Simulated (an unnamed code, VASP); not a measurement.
# AgBr: VASP beside the unnamed code

Aim: how closely do two programs agree when they are given the same cell, functional and k mesh? The cell is taken from a series of runs on this material, whose earlier steps may have relaxed, scaled, displaced or heated it; both programs get it as it stands.

Program: the unnamed code. Level of theory: plane waves, with VASP 6.6.1 beside it; PBEsol with D3(BJ). Results are calculated unless marked as measured.

**1. Set-up**

The structure is monoclinic, space group P2_1/m (No. 11). Conventional cell: a = 3.962 Å, b = 3.921 Å, c = 5.491 Å, α = 90.00°, β = 99.55°, γ = 90.00°. Nearest to Ag lie 6 Br at 2.76 to 2.88 Å and 2 Ag at 2.98 Å. Br has 6 Ag at 2.76 to 2.88 Å nearest. Farther neighbours and most contacts between anions are not listed.

**2. The unnamed code: relaxation of cell and atoms, PBEsol with D3(BJ)**

The unnamed code runs on its default PAW (the set named soft_2) files.

The relaxed volume is the usual yardstick between codes: in a stiff, nearly cubic crystal its relative difference is about their pressure difference at one cell divided by the bulk modulus.

The input, input.yaml:

```yaml
crystal:
  lattice:
    - [3.9612721777, 0.0, -0.0733782167]
    - [0.0, 3.9211391557, 0.0]
    - [-0.8104272188, 0.0, 5.4308523874]
  atoms:
    - { symbol: Ag, position: [0.1495354492, 0.25, 0.1926214629] }
    - { symbol: Ag, position: [0.8504645508, 0.75, 0.8073785371] }
    - { symbol: Br, position: [0.315949772, 0.25, 0.7242068097] }
    - { symbol: Br, position: [0.684050228, 0.75, 0.2757931903] }
kpoints:
  mp_grid: { grid: [10, 10, 8] }
hamiltonian:
  xc: pbesol
  dispersion: d3bj
scf:
  occupations: { method: gaussian, width: 0.02 }
output:
  forces: true
  stress: true
  eigenvalues: true
relax:
  adjacent_minimum: "off"
  f_tol: 0.005
  max_steps: 80
  cell: { stress_tol: 0.05 }
```

The run is started by

```bash
$ dft run input.yaml --threads 2 --pin off --max-ram 5120MiB --backend cpu --events-out ev --progress --plain --runs-dir out
```

Numbers of over 12 decimals in the logs are rounded to 6 here.

Output:

```text
Engine: dft, x86_64-unknown-linux-gnu
Pseudopotentials: kind: paw
Pseudopotential: Ag, paw, valence charge 19, recommended cutoff 420 eV (normal), Ag.paw
Pseudopotential: Br, paw, valence charge 7, recommended cutoff 420 eV (normal), Br.paw
Functional definition: PBEsol
  exchange = pbesol_x
  correlation = pbesol_c
Crystal: 4 atoms, lattice volume = 84.123 Å³
Basis set: ecut = 420 eV, 1661 PW (Γ), exchange–correlation on 54×54×80 points (8 copies of the dense FFT grid, shifted against one another)
Bands: 32, of which v1, the nominal top of the filled ones, is band 26 counted from 1 (25 counted from 0)
Symmetry: 4 space group operations
Space group: P21/m (ITA 11), of the structure as read, at distance tolerance 4.4e-5 Å
k-points: 252 of 800
Non-local potential: Ag, projectors of the file, l = 0: 3, l = 1: 2, l = 2: 2, l = 3: 1
Non-local potential: Br, projectors of the file, l = 0: 2, l = 1: 2, l = 2: 2
PAW form: soft (Blöchl's): semilocal exchange-correlation on the pseudo side does not see the compensation charge
PAW frozen core: Ag, regenerated for the run's functional, and the local potential with it (the file was generated under x = pbe(κ = 0.804, μ = 0.219515), c = pbe(β = 0.066725))
PAW frozen core: Br, regenerated for the run's functional, and the local potential with it (the file was generated under x = pbe(κ = 0.804, μ = 0.219515), c = pbe(β = 0.066725))
PAW one-centre angular grid: Ag, 590 points (default); XC on 64 Gauss nodes
PAW one-centre angular grid: Br, 110 points (default); XC on 64 Gauss nodes
Initial density: superposition of atomic densities (neutral atoms: chi_scale 0, normalization atom), corrected by the library's trained network
Initial wavefunctions: pseudopotential atomic-orbital guess
Functional: x = pbesol(κ = 0.804, μ = 0.123457), c = pbesol(β = 0.046)
SCF iter   1: F=—  HF=-20519.869779 eV  |F-HF|=—  |Δ(HF+E_count)|=         —  Δρ=6.44e-3  dr2=3.44e-2  ethr=1.77e-3  ⟨swp⟩=6.9  Hψ=34999  notcnv=0  defer=1
preconditioner: auto → Resta (q_TF=auto, 2.518 Å⁻¹)  ε∞=6.6  [insulator: Δε(μ)=0.470 eV  Ē_g=10.234 eV  σ=0.020 eV  W_gap=1.00  n_scr=24 (ndim 8)  ℏωp=24.3 eV  f_vac=0.006  D(μ)=0.00/eV (n_scr^D=0)  ε∞_Penn≈6.6]
SCF iter   2: F=—  HF=-20519.861712 eV  |F-HF|=—  |Δ(HF+E_count)|=   8.07e-3  Δρ=2.11e-3  dr2=4.22e-3  ethr=6.61e-5  ⟨swp⟩=2.0  Hψ=15098  notcnv=0  defer=432
SCF iter   3: F=—  HF=-20519.860797 eV  |F-HF|=—  |Δ(HF+E_count)|=   9.14e-4  Δρ=8.69e-4  dr2=6.44e-4  ethr=8.11e-6  ⟨swp⟩=2.6  Hψ=12188  notcnv=0  defer=432
SCF iter   4: F=—  HF=-20519.860719 eV  |F-HF|=—  |Δ(HF+E_count)|=   7.83e-5  Δρ=1.79e-4  dr2=1.75e-5  ethr=1.24e-6  ⟨swp⟩=2.1  Hψ=12017  notcnv=0  defer=432
SCF iter   5: F=—  HF=-20519.860745 eV  |F-HF|=—  |Δ(HF+E_count)|=   2.60e-5  Δρ=3.04e-5  dr2=8.13e-7  ethr=3.37e-8  ⟨swp⟩=2.3  Hψ=12041  notcnv=0  defer=432
SCF iter   6: F=-20519.860746 eV  HF=-20519.860746 eV  |F-HF|=1.64e-8  |Δ(HF+E_count)|=   5.79e-7  Δρ=6.45e-6  dr2=3.27e-8  ethr=1.92e-10  ⟨swp⟩=9.7  Hψ=41951  notcnv=0
SCF 1 converged in 6 iterations: F = -20519.860746 eV  dr2 = 3.27e-8
  greatest PAW one-centre occupation: 1.001 electrons in one spin orbital (limit 2), on the Ag atom at site 1 (counted from 0), in its partial waves of l = 0
relax step   1: F+E_penalty+E_count = -20519.86074565 eV  Δ(F+E_penalty+E_count) = +0.000e0 eV  max|allowed force component| = 3.277e-2 eV/Å  Δτ_max = 0.0000 Å  P = +0.181 GPa  Ω = 84.123 Å³  (6 SCF iters, dr2 threshold 1.00e-7 eV, accepted)
[...]
relax step   3: F+E_penalty+E_count = -20519.86121517 eV  Δ(F+E_penalty+E_count) = -4.695e-4 eV  max|allowed force component| = 4.446e-3 eV/Å  Δτ_max = 0.0060 Å  P = +0.015 GPa  Ω = 84.311 Å³  energy of the carried Pulay correction = -3.790e-5 eV  (8 SCF iters, accepted)
[...]
relax step   4: F+E_penalty+E_count = -20519.86134939 eV  Δ(F+E_penalty+E_count) = -1.342e-4 eV  max|allowed force component| = 5.925e-3 eV/Å  Δτ_max = 0.0085 Å  P = +0.050 GPa  Ω = 84.224 Å³  energy of the carried Pulay correction = -2.032e-5 eV  (6 SCF iters, dr2 threshold 4.49e-8 eV, accepted)
[...]
relax step   5: F+E_penalty+E_count = -20519.86143624 eV  Δ(F+E_penalty+E_count) = -8.684e-5 eV  max|allowed force component| = 9.522e-4 eV/Å  Δτ_max = 0.0030 Å  P = -0.004 GPa  Ω = 84.285 Å³  energy of the carried Pulay correction = -3.270e-5 eV  (5 SCF iters, dr2 threshold 3.28e-8 eV, accepted)
[...]
relax step   6: F+E_penalty+E_count = -20519.86146766 eV  Δ(F+E_penalty+E_count) = -3.143e-5 eV  max|allowed force component| = 9.020e-4 eV/Å  Δτ_max = 0.0000 Å  P = -0.004 GPa  Ω = 84.285 Å³  stress off target by 1.26e-2 GPa  SCF on the basis re-selected at this cell (its energy is not comparable with the rows above)  (5 SCF iters)
basis re-selected at this cell: Δ(F+E_penalty+E_count) = -3.143e-5 eV, ΔP = -0.001 GPa vs the last step (what re-selecting the basis moved, of the pressure what is left beyond the Pulay correction that the steps carried, after the strain that the cell walked since its last selection, with what the two solves' SCF thresholds leave and, on support functions, any second-order correction that the steps lacked; it is no m [...]
SCF converged after 5 iterations
Free energy (F): -20519.861468 eV
Harris-Foulkes:  -20519.861468 eV  (|F-HF|=3.64e-12)
Internal energy: -20519.861468 eV  (E = F + TS)
E sigma→0 (E₀):  -20519.861468 eV
Fermi energy:    10.034458 eV
--- Per-component energies (eV) ---
  E_band       = -655.619564
  E_kinetic    = 1324.506469
  E_local      = -6501.737297  (includes V_loc(G=0)·N_el)
  E_nonlocal   = 312.841521
  E_hartree    = 2868.324203
  E_xc         = -888.124123
  E_vxc        = -673.546263  (∫ρ·V_xc dr)
  E_paw        = -12080.718670  (= ΣΔE_a)
  E_vpaw       = -854.333085  (= ΣTr[D̂ρ^β])
  E_aug_tail   = 0.000596  (compensation charges beyond the density's cutoff)
  E_ewald      = -5554.349415
  E_disp       = -1.434771  (pairwise vdW)
  E_core_change = 0.830019  (= ΣΔE_core)
  E_smearing   = -0.000000  (= −TS)
  E_closure    = 0.000000  (closes the sum)
  Σ components = -20519.861468   (vs F -20519.861468, Δ=0.00e0)
--- Forces (eV/Å), atoms counted from 1 ---
  atom   1  Ag    -0.00029501     0.00000000     0.00090200
  atom   2  Ag     0.00029501    -0.00000000    -0.00090200
  atom   3  Br    -0.00026480    -0.00000000    -0.00002435
  atom   4  Br     0.00026480     0.00000000     0.00002435
  max |Σ_I F_I| component: 1.08e-19 eV/Å
--- Stress (GPa, compression-positive) ---
        0.008194       0.000000      -0.005216
        0.000000      -0.012568       0.000000
       -0.005216       0.000000      -0.008934
  P = ⅓ Tr σ = -0.0044 GPa (-0.044 kbar)
--- Band table (eV; the first three rows and the last of 252) ---
  k-point 0: bands = [... 22 lower, 7.9281, 7.9354, 8.4255, 8.4791, 10.2934, 12.0904, 16.6259, 18.0100, ... 2 higher]
  k-point 1: bands = [... 22 lower, 7.8221, 7.9728, 8.4756, 8.4813, 10.6433, 12.2215, 16.6483, 17.8691, ... 2 higher]
  k-point 2: bands = [... 22 lower, 7.7036, 7.9433, 8.4895, 8.5028, 11.5029, 12.5570, 16.7079, 17.3305, ... 2 higher]
  k-point 251: bands = [... 22 lower, 7.6039, 7.6039, 8.4257, 8.4257, 13.2252, 13.2252, 16.7141, 16.7141, ... 2 higher]
--- Relaxed structure (5 steps of the walk, 4 accepted, 1 SCFs on fresh bases) ---
  F+E_penalty+E_count = -20519.86146766 eV   max|allowed force component| = 9.020e-4 eV/Å   (the final SCF, on the basis selected at the relaxed cell)
  cell:  # Å, volume = 84.2851 Å³
    - [3.945456, 0, -0.084999]
    - [0, 3.923559, 5.372878397391269e-19]
    - [-0.822538, 7.441538877615579e-19, 5.462413]
  atoms:
    - { symbol: Ag, position: [0.148682, 0.250000, 0.191113] }
    - { symbol: Ag, position: [0.851318, 0.750000, 0.808887] }
    - { symbol: Br, position: [0.315262, 0.250000, 0.723088] }
    - { symbol: Br, position: [0.684738, 0.750000, 0.276912] }
```

The job ended after 62 s (2 threads of Intel Xeon Platinum 8488C (Sapphire Rapids), shared host; peak memory 0.76 GiB).

**3. VASP: relaxation of cell and atoms, PBEsol with D3(BJ)**

The same cell, functional, mesh and smearing now go to VASP, with its own data sets.

Lines of VASP's logs that name or quote its potential files are left out.

The input, INCAR:

```
SYSTEM = AgBr
PREC = Accurate
ENCUT = 500
EDIFF = 1E-07
NELM = 120
ISMEAR = 0
SIGMA = 0.02
LREAL = .FALSE.
ALGO = Normal
GGA = PS
IVDW = 12
NBANDS = 24
LASPH = .TRUE.
LORBIT = 11
LWAVE = .FALSE.
LCHARG = .FALSE.
ISIF = 3
IBRION = 2
NSW = 80
EDIFFG = -0.005
GGA_COMPAT = .FALSE.
NELMIN = 4
EFERMI = MIDGAP
KPAR = 2
```

The input, POSCAR:

```
AgBr
1.0
    3.9612720000      0.0000000000     -0.0733780000
    0.0000000000      3.9211390000      0.0000000000
   -0.8104270000      0.0000000000      5.4308520000
Ag Br
2 2
Direct
    0.1495354592      0.2500000000      0.1926214548
    0.8504645408      0.7500000000      0.8073785452
    0.3159497040      0.2500000000      0.7242067649
    0.6840502960      0.7500000000      0.2757932351
```

The input, KPOINTS:

```
Automatic mesh
0
Gamma
10 10 8
0 0 0
```

Potentials, in the order of the species: Ag and Br (PBE family, release 64).

The run is started by

```bash
$ mpirun -np 2 vasp_std
```

Output:

```text
[banner, memory and clock lines left out]
running    2 mpi-ranks, on    1 nodes
 distrk:  each k-point on    1 cores,    2 groups
 distr:  one band on    1 cores,    1 groups

 POSCAR found type information on POSCAR AgBr
 POSCAR found :  2 types and       4 ions
|                                                                             |
|               ----> ADVICE to this user running VASP <----                  |
|                                                                             |
|     You enforced a specific xc type in the INCAR file but a different       |
|     [... a line on the potential file left out ...]
|     I HOPE YOU KNOW WHAT YOU ARE DOING!                                     |
|                                                                             |

 LDA part: xc-table for (Slater+PW92), standard interpolation
 POSCAR, INCAR and KPOINTS ok, starting setup
 FFT: planning ... GRIDC
 FFT: planning ... GRID_SOFT
 FFT: planning ... GRID
 WAVECAR not read
 entering main loop
       N       E                     dE             d eps       ncg     rms          rms(c)
DAV:   1     0.222575611882E+03    0.22258E+03   -0.17137E+04 12096   0.135E+03
DAV:   2    -0.121335345207E+01   -0.22379E+03   -0.21535E+03 14192   0.286E+02
DAV:   3    -0.116076882842E+02   -0.10394E+02   -0.10348E+02 14968   0.630E+01
DAV:   4    -0.116833748810E+02   -0.75687E-01   -0.75672E-01 13520   0.593E+00
DAV:   5    -0.116839986663E+02   -0.62379E-03   -0.62374E-03 15136   0.525E-01    0.114E+01
DAV:   6    -0.113207688422E+02    0.36323E+00   -0.11623E+00 13448   0.122E+01    0.763E+00
DAV:   7    -0.113207237055E+02    0.45137E-04   -0.25844E-01 13912   0.281E+00    0.258E+00
DAV:   8    -0.113168484559E+02    0.38752E-02   -0.13878E-02 13752   0.123E+00    0.502E-01
DAV:   9    -0.113164862593E+02    0.36220E-03   -0.31264E-03 14528   0.532E-01    0.408E-02
DAV:  10    -0.113165013530E+02   -0.15094E-04   -0.75739E-05 14128   0.656E-02    0.239E-02
DAV:  11    -0.113165078217E+02   -0.64687E-05   -0.13054E-05 14040   0.365E-02    0.101E-02
DAV:  12    -0.113165071599E+02    0.66178E-06   -0.26082E-06 14512   0.200E-02    0.396E-03
DAV:  13    -0.113165072007E+02   -0.40830E-07   -0.66830E-07 14288   0.413E-03
   1 F= -.12753728E+02 E0= -.12753728E+02  d E =-.127537E+02
[... from here on, the cycles between the ionic steps are left out ...]
   2 F= -.12754045E+02 E0= -.12754045E+02  d E =-.316640E-03
   3 F= -.12754057E+02 E0= -.12754057E+02  d E =-.328507E-03
   4 F= -.12754210E+02 E0= -.12754210E+02  d E =-.153112E-03
   5 F= -.12754297E+02 E0= -.12754297E+02  d E =-.239799E-03
   6 F= -.12754298E+02 E0= -.12754298E+02  d E =-.241516E-03
   7 F= -.12754331E+02 E0= -.12754331E+02  d E =-.326023E-04
   8 F= -.12754347E+02 E0= -.12754347E+02  d E =-.489992E-04
   9 F= -.12754373E+02 E0= -.12754373E+02  d E =-.254274E-04
  10 F= -.12754388E+02 E0= -.12754388E+02  d E =-.408910E-04
  11 F= -.12754382E+02 E0= -.12754382E+02  d E =-.347036E-04
  12 F= -.12754393E+02 E0= -.12754393E+02  d E =-.461438E-04
  13 F= -.12754404E+02 E0= -.12754404E+02  d E =-.105184E-04
 trial-energy change:   -0.000011  1 .order   -0.000010   -0.000013   -0.000008
 step:   2.6492(harm=  2.6492)  dis= 0.00172  next Energy=   -12.754410 (dE=-0.169E-04)
 bond charge predicted
       N       E                     dE             d eps       ncg     rms          rms(c)
DAV:   1    -0.113201320606E+02   -0.47436E-03   -0.20281E-02 12096   0.787E-01    0.477E-02
DAV:   2    -0.113201084282E+02    0.23632E-04   -0.23846E-04 15144   0.138E-01    0.193E-02
DAV:   3    -0.113201024323E+02    0.59959E-05   -0.82788E-06 13704   0.209E-02    0.106E-02
DAV:   4    -0.113201002793E+02    0.21530E-05   -0.27784E-06 14696   0.125E-02    0.314E-03
DAV:   5    -0.113201001544E+02    0.12485E-06   -0.16026E-07  8608   0.340E-03    0.211E-03
DAV:   6    -0.113201000630E+02    0.91429E-07   -0.60537E-08  6720   0.153E-03
  14 F= -.12754408E+02 E0= -.12754408E+02  d E =-.149626E-04
 curvature:  -2.81 expect dE=-0.158E-04 dE for cont linesearch -0.725E-08
 trial: gam= 0.43192 g(F)=  0.202E-05 g(S)=  0.362E-05 ort = 0.264E-06 (trialstep = 0.133E+01)
 search vector abs. value=  0.109E-04
 reached required accuracy - stopping structural energy minimisation
```

Hardware: 2 MPI ranks of Intel Xeon Platinum 8375C at 2.90GHz (Ice Lake), shared host.

[end of part 1 of 2]

[Lines on the potential files, build, host, timing and source positions are cut from VASP's logs without a mark.]

[Logs are printed without paths, hosts, clocks, repeated set-up lines and the standing remarks that a program may print on its own settings, such as how far it seeks lower states.]

[Hosts, paths, dates, database ids (printed as entryN), source tags and the programs' standing remarks are cut or masked in the printed files.]

[VASP runs that did not converge can be left out without a line of their own.]
